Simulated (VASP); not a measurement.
# Sc2CCl2 (C2/m) in VASP: notebook, part 2 of 2

VASP 6.6.1.

## 3. Single point, LDA (strain -0.0400 x Voigt [0, 1, 0, 0, 0, 0])

INCAR reads:

```
ALGO = Normal ; EDIFF = 1E-6
ENCUT = 520 ; ISIF = 2
ISMEAR = 0 ; LASPH = T
LCHARG = F ; LREAL = F
LWAVE = F ; NBANDS = 28
NELM = 100 ; PREC = Accurate
SIGMA = 0.05
```

KPOINTS reads:

```
k-points
0
Gamma
  9 9 4
```

POSCAR reads:

```
Sc2CCl2
1.0
    3.4439292923      0.0000000000      0.0000000000
   -1.7219646462      2.8632290457      0.0000000000
    0.0000000000      0.0000000000     10.0712158900
Sc C Cl
2 1 2
Direct
    0.6666666667      0.3333333333      0.6221420300
    0.3333333333      0.6666666667      0.3778579700
    0.0000000000      0.0000000000      0.5000000000
    0.6666666667      0.3333333333      0.2124955600
    0.3333333333      0.6666666667      0.7875044400
```

Potentials or basis: VASP PAW LDA potentials, release 64 (Sc_sv, C, Cl).

Run with:

```bash
$ cat potpaw_LDA.64/Sc_sv/POTCAR potpaw_LDA.64/C/POTCAR potpaw_LDA.64/Cl/POTCAR > POTCAR
$ mpirun -np 1 vasp_std > vasp.out
```

Run time: 4.6 min. Hardware: 1 thread of Intel Xeon Platinum 8488C (Sapphire Rapids), shared host; peak memory 0.37 GiB.

The run converged. Its results:

- Free energy: -36.1608 eV
- Pressure: -1.5 GPa
- Largest force: 0.235 eV/Å
- Band gap on the k mesh: 0.59 eV (least direct gap 0.92 eV)

Forces on the atoms (eV/Å):
```
Sc   0.000  0.072 -0.014
Sc   0.000 -0.072  0.014
C    0.000  0.000  0.000
Cl   0.000  0.070  0.224
Cl   0.000 -0.070 -0.224
```

Stress tensor (GPa, compression positive):
```
-3.55  0.00  0.00
 0.00  1.55 -0.37
 0.00 -0.37 -2.61
```

Levels at points of the mesh, in eV from the valence-band top:
```tsv
k point	band 17	band 18	band 19	band 20	band 21	band 22	band 23	band 24
(0.00, 0.00, 0.00)	-2.25	-1.09	-0.24	0.00	2.18	2.43	2.45	3.70
(0.00, 0.00, 0.50)	-2.24	-1.26	-0.24	0.00	2.18	2.45	2.50	3.70
```

Caveat: the cell differs from its parent crystal (strain -0.0400 x Voigt [0, 1, 0, 0, 0, 0]); the stress differs along the axes, from -4 to 2 GPa; semilocal functionals underestimate gaps, and a narrow one can read as zero.

## 4. Single point, LDA (strain +0.0100 x Voigt [0, 1, 0, 0, 0, 0])

INCAR reads:

```
  ALGO = Normal
  EDIFF = 1E-6
  ENCUT = 520
  GGA = CA
  ISIF = 2
  ISMEAR = 0
  LASPH = T
  LCHARG = F
  LREAL = F
  LWAVE = F
  NBANDS = 28
  NELM = 100
  PREC = Accurate
  SIGMA = 0.05
```

KPOINTS is that of step 3.

Edit POSCAR of step 3 so:

```diff
@@ -3,3 +3,3 @@
     3.4439292923      0.0000000000      0.0000000000
-   -1.7219646462      2.8632290457      0.0000000000
+   -1.7219646462      3.0123555585      0.0000000000
     0.0000000000      0.0000000000     10.0712158900
```

Run with:

```bash
$ cat potpaw_LDA.64/Sc_sv/POTCAR potpaw_LDA.64/C/POTCAR potpaw_LDA.64/Cl/POTCAR > POTCAR
$ mpirun -np 1 vasp_std > vasp.out
```

It took 5 min on 1 thread of Intel Xeon Platinum 8488C (Sapphire Rapids), shared host; peak memory 0.37 GiB.

Results (log left out):

```
Free energy            : -36.0740 eV
Pressure               : -5.6 GPa
Largest force          : 0.455 eV/Å
Band gap on the k mesh : 0.81 eV (least direct gap 1.08 eV)
```

Forces in eV/Å, atoms in the order of the input:
```
Sc   0.000 -0.025 -0.034
Sc   0.000  0.025  0.034
C    0.000  0.000  0.000
Cl   0.000 -0.010  0.455
Cl   0.000  0.010 -0.455
```

Stress tensor (GPa, compression positive):
```
-5.54  0.00  0.00
 0.00 -6.66 -0.01
 0.00 -0.01 -4.62
```

Levels at points of the mesh, in eV from the valence-band top:
```
           k point  band 16  band 17  band 18  band 19  band 20  band 21  band 22  band 23  band 24  band 25
(0.00, 0.00, 0.00)    -2.30    -2.26    -0.80    -0.06     0.00     2.29     2.35     2.62     3.73     3.76
(0.00, 0.00, 0.50)    -2.29    -2.25    -0.97    -0.06     0.00     2.29     2.35     2.66     3.74     3.76
```

Caveat: the cell differs from its parent crystal (strain +0.0100 x Voigt [0, 1, 0, 0, 0, 0]); the cell stands under tension.

## 5. Single point, LDA (strain +0.0400 x Voigt [0, 1, 0, 0, 0, 0])

INCAR reads:

```
SYSTEM = Sc2CCl2
PREC = Accurate
ENCUT = 520
EDIFF = 1E-6
ISMEAR = 0
SIGMA = 0.05
LREAL = .FALSE.
LASPH = .TRUE.
NELM = 100
ALGO = Normal
ISIF = 2
LWAVE = .FALSE.
LCHARG = .FALSE.
NBANDS = 28
```

KPOINTS reads:

```
Automatic mesh
0
G
  9 9 4
  0 0 0
```

Edit POSCAR of step 4 so:

```diff
@@ -3,3 +3,3 @@
     3.4439292923      0.0000000000      0.0000000000
-   -1.7219646462      3.0123555585      0.0000000000
+   -1.7219646462      3.1018314662      0.0000000000
     0.0000000000      0.0000000000     10.0712158900
```

Potentials or basis: VASP PAW LDA potentials, release 64 (Sc_sv, C, Cl).

Run with:

```bash
$ cat potpaw_LDA.64/Sc_sv/POTCAR potpaw_LDA.64/C/POTCAR potpaw_LDA.64/Cl/POTCAR > POTCAR
$ mpirun -np 1 vasp_std > vasp.out
```

OUTCAR:

```text
SYSTEM = Sc2CCl2
   PREC = Accurate
   ENCUT = 520
   EDIFF = 1E-6
   ISMEAR = 0
   LREAL = .FALSE.
   LASPH = .TRUE.
   NELM = 100
   ISIF = 2

 ion  position               nearest neighbor table
   1  0.667  0.333  0.622-   3 2.36   3 2.36   3 2.41   5 2.61   5 2.61   5 2.66   2 3.18   2 3.18
                             2 3.21
   2  0.333  0.667  0.378-   3 2.36   3 2.36   3 2.41   4 2.61   4 2.61   4 2.66   1 3.18   1 3.18
                             1 3.21
   3  0.000  0.000  0.500-   1 2.36   2 2.36   1 2.36   2 2.36   1 2.41   2 2.41
   4  0.667  0.333  0.212-   2 2.61   2 2.61   2 2.66
   5  0.333  0.667  0.788-   1 2.61   1 2.61   1 2.66

[... 950 lines left out ...]
  -------------------------------------------------------------------------------------
  Total       -4.3007100     -7.0600655     -3.6617550      0.0000000     -0.1455043      0.0000000
  in kB      -64.0466486   -105.1392760    -54.5312609      0.0000000     -2.1668658      0.0000000
  external PRESSURE =     -74.5723951 kB  Pullay stress =       0.0000000 kB

 VOLUME and BASIS-vectors are now :
 -----------------------------------------------------------------------------
  energy-cutoff  :      520.00
  volume of cell :      107.59
      direct lattice vectors                 reciprocal lattice vectors
     3.443929292  0.000000000  0.000000000     0.290366008  0.161195089  0.000000000
    -1.721964646  3.101831466  0.000000000     0.000000000  0.322390178  0.000000000
     0.000000000  0.000000000 10.071215890     0.000000000  0.000000000  0.099292877

 POSITION                                       TOTAL-FORCE (eV/Angst)
 -----------------------------------------------------------------------------------
      1.72196      1.03394      6.26573         0.000000     -0.114553     -0.036733
     -0.00000      2.06789      3.80549        -0.000000      0.114553      0.036733
      0.00000      0.00000      5.03561        -0.000000      0.000000      0.000000
      1.72196      1.03394      2.14009         0.000000     -0.023099      0.566416
     -0.00000      2.06789      7.93113        -0.000000      0.023099     -0.566416
 -----------------------------------------------------------------------------------
    total drift:                                0.000000     -0.000000      0.000000

  FREE ENERGIE OF THE ION-ELECTRON SYSTEM (eV)
  ---------------------------------------------------
  free  energy   TOTEN  =       -35.9076848212 eV

  energy  without entropy=      -35.9076848212  energy(sigma->0) =      -35.90768482
```

It took 5.3 min on 1 thread of Intel Xeon Platinum 8488C (Sapphire Rapids), shared host; peak memory 0.38 GiB.

Results:

```
Free energy            : -35.9077 eV
Pressure               : -7.5 GPa
Largest force          : 0.567 eV/Å
Band gap on the k mesh : 0.78 eV (least direct gap 1.02 eV)
```

Forces in eV/Å, atoms in the order of the input:
```
Sc   0.000 -0.115 -0.037
Sc   0.000  0.115  0.037
C    0.000  0.000  0.000
Cl   0.000 -0.023  0.566
Cl   0.000  0.023 -0.566
```

Stress tensor (GPa, compression positive):
```
 -6.40   0.00   0.00
  0.00 -10.51  -0.22
  0.00  -0.22  -5.45
```

Caveat: the cell differs from its parent crystal (strain +0.0400 x Voigt [0, 1, 0, 0, 0, 0]); the stress differs along the axes, from -11 to -5 GPa; semilocal functionals underestimate gaps, and a narrow one can read as zero. A k mesh can miss the band edges.

## 6. Summary

```tsv
cell	gap on the mesh (eV)	pressure (GPa)	largest force (eV/Å)
a = 3.444, b = 3.522, c = 10.071 Å, angles 90.0, 90.0, 119.3°, 5 atoms	0.79	-6.9	0.53
a = 3.444, b = 3.341, c = 10.071 Å, angles 90.0, 90.0, 121.0°, 5 atoms	0.59	-1.5	0.23
a = 3.444, b = 3.470, c = 10.071 Å, angles 90.0, 90.0, 119.8°, 5 atoms	0.81	-5.6	0.46
a = 3.444, b = 3.548, c = 10.071 Å, angles 90.0, 90.0, 119.0°, 5 atoms	0.78	-7.5	0.57
```

Alike in all rows: task single point; level LDA; potentials or basis VASP PAW LDA potentials, release 64 (Sc_sv, C, Cl); no spin polarisation; k mesh 9 × 9 × 4; cutoff (eV) 520; smearing gaussian 0.05 eV.

Caveats: semilocal functionals underestimate gaps, and a narrow one can read as zero (at least some runs); the cell stands under tension (at least some runs); the stress differs along the axes, from -4 to 2 GPa (at least some runs); the stress differs along the axes, from -11 to -5 GPa (at least some runs).

Total energies depend on the potentials used, so only differences within one code and one set of settings carry meaning.
